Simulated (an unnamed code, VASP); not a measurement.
# Cross-check of Ga2SeS between VASP and the unnamed code, part 2 of 2

Aim: how closely do two programs agree when they are given the same cell, functional and k mesh? Of the first pair: The structure shown is the start of the unnamed-code relaxation below; VASP solves that cell, so the two are compared at the walk's first step.

VASP 6.6.1 and the unnamed code.

So far: Starting point; the unnamed code: relaxation, PBE; VASP: single point, PBE, start cell, pair 1.

## (3) VASP: single point, PBE, start cell, pair 1 (continued)

Level of this step: PBE; plane waves and PAW (Se, Ga_d, S) (VASP).

Numbers of over 12 decimals in the logs are rounded to 6 here.

Parts of OUTCAR (step 3):

```text
ion  position               nearest neighbor table
   1  0.000  0.000  0.381-   2 2.41   2 2.41   2 2.41
   2  0.667  0.667  0.347-   1 2.41   1 2.41   1 2.41   3 2.51
   3  0.667  0.667  0.272-   4 2.41   4 2.41   4 2.41   2 2.51
   4  0.333  0.333  0.239-   3 2.41   3 2.41   3 2.41

  LATTYP: Found a hexagonal cell.
 ALAT       =     3.7108057709
 C/A-ratio  =     8.9485745280

 Subroutine GETGRP returns: Found  6 space group operations
 (whereof  6 operations were pure point group operations)

The static configuration has the point symmetry C_3v.

 Found     10 irreducible k-points:

   k-points           NKPTS =     10   k-points in BZ     NKDIM =     10   number of bands    NBANDS=     25

   dimension x,y,z NGX =    24 NGY =   24 NGZ =  224
   dimension x,y,z NGXF=    48 NGYF=   48 NGZF=  448

   ENCUT  =  400.0 eV  29.40 Ry    5.42 a.u.   6.05  6.05 54.15*2*pi/ulx,y,z

   NELECT =      38.0000    total number of electrons

 k-points in reciprocal lattice and weights: Automatic mesh
   0.00000000  0.00000000  0.00000000       0.016
   0.12500000  0.00000000  0.00000000       0.094
   0.25000000  0.00000000  0.00000000       0.094
   0.37500000  0.00000000  0.00000000       0.094
   0.50000000  0.00000000  0.00000000       0.047
   0.25000000  0.12500000  0.00000000       0.094
   0.37500000  0.12500000  0.00000000       0.188
   0.50000000  0.12500000  0.00000000       0.188
   0.50000000  0.25000000  0.00000000       0.094
  -0.37500000  0.25000000  0.00000000       0.094

 dipolmoment           0.000000      0.000000     -0.044735 electrons x Angstroem

 average (electrostatic) potential at core
       1 -61.7261       2 -73.7340       3 -73.4984       4 -94.6706

 E-fermi :  -2.8030

 k-point     1 :       0.0000    0.0000    0.0000
  band No.  band energies     occupation
    ...
     15      -4.7537      2.00000
     16      -4.7537      2.00000
     17      -4.6387      2.00000
     18      -4.6387      2.00000
     19      -3.9241      2.00000
     20      -1.9045      0.00000
     21      -0.7849      0.00000
     22       1.0868      0.00000
     23       1.0868      0.00000
     24       1.3080      0.00000
    ...

 k-point     2 :       0.1250    0.0000    0.0000
  band No.  band energies     occupation
    ...
     15      -5.7724      2.00000
     16      -5.5449      2.00000
     17      -4.9829      2.00000
     18      -4.8658      2.00000
     19      -3.8238      2.00000
     20      -1.1245      0.00000
     21      -0.0802      0.00000
     22       0.5415      0.00000
     23       1.3848      0.00000
     24       1.5172      0.00000
    ...

 k-point     3 :       0.2500    0.0000    0.0000
  band No.  band energies     occupation
    ...
     15      -6.9518      2.00000
     16      -6.1687      2.00000
     17      -5.4885      2.00000
     18      -5.2952      2.00000
     19      -3.9498      2.00000
     20      -1.1009      0.00000
     21      -0.3406      0.00000
     22       0.3466      0.00000
     23       1.7807      0.00000
     24       1.9564      0.00000
    ...

  Total        1.0336184      1.0336182     -0.0337328      0.0000000      0.0000000      0.0000000
  in kB        4.1819768      4.1819762     -0.1364816      0.0000000      0.0000000      0.0000000
  external PRESSURE =       2.7424905 kB  Pullay stress =       0.0000000 kB

  energy-cutoff  :      400.00
  volume of cell :      395.99
      direct lattice vectors                 reciprocal lattice vectors
     3.710806000  0.000000000  0.000000000     0.269483234 -0.155586230  0.000000000
     1.855403000  3.213652000  0.000000000     0.000000000  0.311172460  0.000000000
     0.000000000  0.000000000 33.206422000     0.000000000  0.000000000  0.030114657

 POSITION                                       TOTAL-FORCE (eV/Angst)
 -----------------------------------------------------------------------------------
      0.00000      0.00000     12.63530         0.000000     -0.000000      1.035547
      3.71081      2.14244     11.53807         0.000000      0.000000     -1.281758
      3.71081      2.14244      9.02933        -0.000000     -0.000000     -0.147625
      1.85540      1.07122      7.93209         0.000000     -0.000000      0.393837
 -----------------------------------------------------------------------------------
    total drift:                               -0.000000     -0.000076     -0.004520

  FREE ENERGIE OF THE ION-ELECTRON SYSTEM (eV)
  ---------------------------------------------------
  free  energy   TOTEN  =       -15.7720191503 eV

  energy  without entropy=      -15.7720191494  energy(sigma->0) =      -15.77201915

 vacuum level on the upper side and lower side of the slab         1.745         2.423

 total charge
# of ion       s       p       d       tot
------------------------------------------
    1        1.464   2.405   0.035   3.903
    2        0.894   0.780  10.006  11.680
    3        0.876   0.689   9.997  11.562
    4        1.349   2.340   0.000   3.690
--------------------------------------------------
tot          4.583   6.214  20.038  30.835

[... 3 further parts left out ...]
```

## (4) Differences

Known differences besides the potentials themselves: the unnamed code cuts the interaction across the vacuum, VASP repeats the sheet with a dipole correction (LDIPOL); the data sets hold 48 valence electrons in the unnamed code (on its default PAW (the set named soft_2) files) and 38 in VASP; the cutoff is 420 eV in the unnamed code and 400 eV in VASP. Total energies have different zeros and are not compared.

Forces (eV/Å; atoms numbered as in POSCAR):

```csv
atom,"unnamed code x, y, z","VASP x, y, z"
Se1,"0.000, 0.000, 1.002","0.000, 0.000, 1.036"
Ga2,"0.000, 0.000, -1.254","0.000, 0.000, -1.282"
Ga3,"0.000, 0.000, -0.155","0.000, 0.000, -0.148"
S4,"0.000, 0.000, 0.407","0.000, 0.000, 0.394"
```

The forces differ by 13 meV/Å r.m.s., which is 2.7 % of the r.m.s. force of 0.491 eV/Å (both taken over all components). Where the cell holds vacuum, a pressure given here is an average over it and none of the material.

## (5) the unnamed code: relaxation, PBE

This run makes the geometry at which the two programs are then compared.

The structure compared here is the end of the unnamed-code relaxation.

This is the run of step 2 again, met here at its other cell.

## (6) VASP: single point, PBE, relaxed cell, pair 2

The same cell, functional, mesh and smearing now go to VASP, with its own data sets.

INCAR reads:

```
SYSTEM = Ga2SeS
PREC = Accurate
ENCUT = 400
EDIFF = 1E-06
NELM = 120
ISMEAR = -1
SIGMA = 0.05
LREAL = .FALSE.
ALGO = Normal
GGA = PE
NBANDS = 25
LORBIT = 11
LWAVE = .FALSE.
LCHARG = .FALSE.
ISIF = 2
LDIPOL = .TRUE.
IDIPOL = 3
DIPOL = 0.5 0.5 0.31
LVHAR = .TRUE.
LASPH = .TRUE.
GGA_COMPAT = .FALSE.
EFERMI = MIDGAP
NELMDL = -8
KPAR = 2
```

POSCAR reads:

```
Ga2SeS
1.0
    3.7339274017     -0.0000000058      0.0000000000
    1.8669637059      3.2336759828      0.0000000000
    0.0000000000      0.0000000000     33.2064221917
Se Ga S
1 2 1
Direct
    0.0000000000      0.0000000000      0.3817863177
    0.6666666667      0.6666666667      0.3454796600
    0.6666666667      0.6666666667      0.2713048544
    0.3333333333      0.3333333333      0.2401893205
```

KPOINTS reads:

```
Automatic mesh
0
Gamma
8 8 1
0 0 0
```

Potentials, in the order of the species: Se, Ga_d and S (PBE family, release 64).

Started as:

```bash
> mpirun -np 2 vasp_std
```

The log of the run:

```text
[... set-up lines as in an earlier step ...]
 entering main loop
       N       E                     dE             d eps       ncg     rms          rms(c)
DAV:   1     0.236586003422E+03    0.23659E+03   -0.14619E+04   572   0.108E+03
DAV:   2     0.143417187668E+02   -0.22224E+03   -0.21802E+03   641   0.257E+02
DAV:   3    -0.151064051684E+02   -0.29448E+02   -0.29256E+02   681   0.974E+01
DAV:   4    -0.162384280650E+02   -0.11320E+01   -0.11302E+01   749   0.214E+01
[...]
DAV:  23    -0.158544963365E+02   -0.83731E-05   -0.19930E-07   445   0.222E-03    0.394E-04
DAV:  24    -0.158544982664E+02   -0.19299E-05   -0.56030E-08   477   0.179E-03    0.239E-04
DAV:  25    -0.158544990566E+02   -0.79023E-06   -0.15580E-08   454   0.129E-03
   1 F= -.15854499E+02 E0= -.15854499E+02  d E =-.131319E-08
```

From OUTCAR (step 6):

```text
  Total       -0.0506500     -0.0506500     -0.0468012     -0.0000000      0.0000000      0.0000000
  in kB       -0.2023977     -0.2023977     -0.1870177     -0.0000000      0.0000000      0.0000000
  external PRESSURE =      -0.1972711 kB  Pullay stress =       0.0000000 kB

 POSITION                                       TOTAL-FORCE (eV/Angst)
 -----------------------------------------------------------------------------------
      0.00000      0.00000     12.67776         0.000000     -0.000000      0.035303
      3.73393      2.15578     11.47214         0.000000     -0.000000     -0.029737
      3.73393      2.15578      9.00906        -0.000000      0.000000      0.007939
      1.86696      1.07789      7.97583         0.000000     -0.000000     -0.013505
 -----------------------------------------------------------------------------------
    total drift:                               -0.000000     -0.000000     -0.004380

  FREE ENERGIE OF THE ION-ELECTRON SYSTEM (eV)
  ---------------------------------------------------
  free  energy   TOTEN  =       -15.8544990566 eV

  energy  without entropy=      -15.8544990553  energy(sigma->0) =      -15.85449906

[... 1 part as in an earlier step ...]

[... 2 further parts left out ...]
[key lines of the parts left out:]
E-fermi :  -2.9123
```

## (7) Comparison

What differs besides the data sets and the points named for the pairs above, as far as they apply: the data sets hold 48 valence electrons in the unnamed code (on its default PAW (the set named soft_2) files) and 38 in VASP. Total energies have different zeros and are not compared.

Compared:

```csv
quantity,unnamed code,VASP,difference
gap on the k mesh (eV),1.886,1.881,+0.005
```

The largest component of a force difference here is 29 meV/Å. A gap on the mesh is an upper bound, since the band edges may lie between its points. Where the cell holds vacuum, a pressure given here is an average over it and none of the material.

## (8) Results

| Item | Value |
| --- | --- |
| r.m.s. force difference (single point, PBE, start cell, pair 1) | 2.7 % of the r.m.s. force |
| r.m.s. force difference (single point, PBE, relaxed cell, pair 2) | 12 meV/Å |

The r.m.s. force difference is 12 meV/Å (single point, PBE, relaxed cell, pair 2), at about the 12 meV/Å picked in this series as the mark of a large difference. The data sets hold unlike numbers of valence electrons (48 in the unnamed code and 38 in VASP), so part of the differences may come from the potentials. What causes the difference of the single point, PBE, relaxed cell, pair 2 pair stays open here. Such differences can come from data sets, numerical settings and the points named under the comparisons, not from the functional's error against experiment.

[Lines on the potential files, build, host, timing and source positions are cut from VASP's logs without a mark.]

[Logs are printed without paths, hosts, clocks, repeated set-up lines and the standing remarks that a program may print on its own settings, such as how far it seeks lower states.]

[Hosts, paths, dates, database ids (printed as entryN), source tags and the programs' standing remarks are cut or masked in the printed files.]

[VASP runs that did not converge can be left out without a line of their own.]
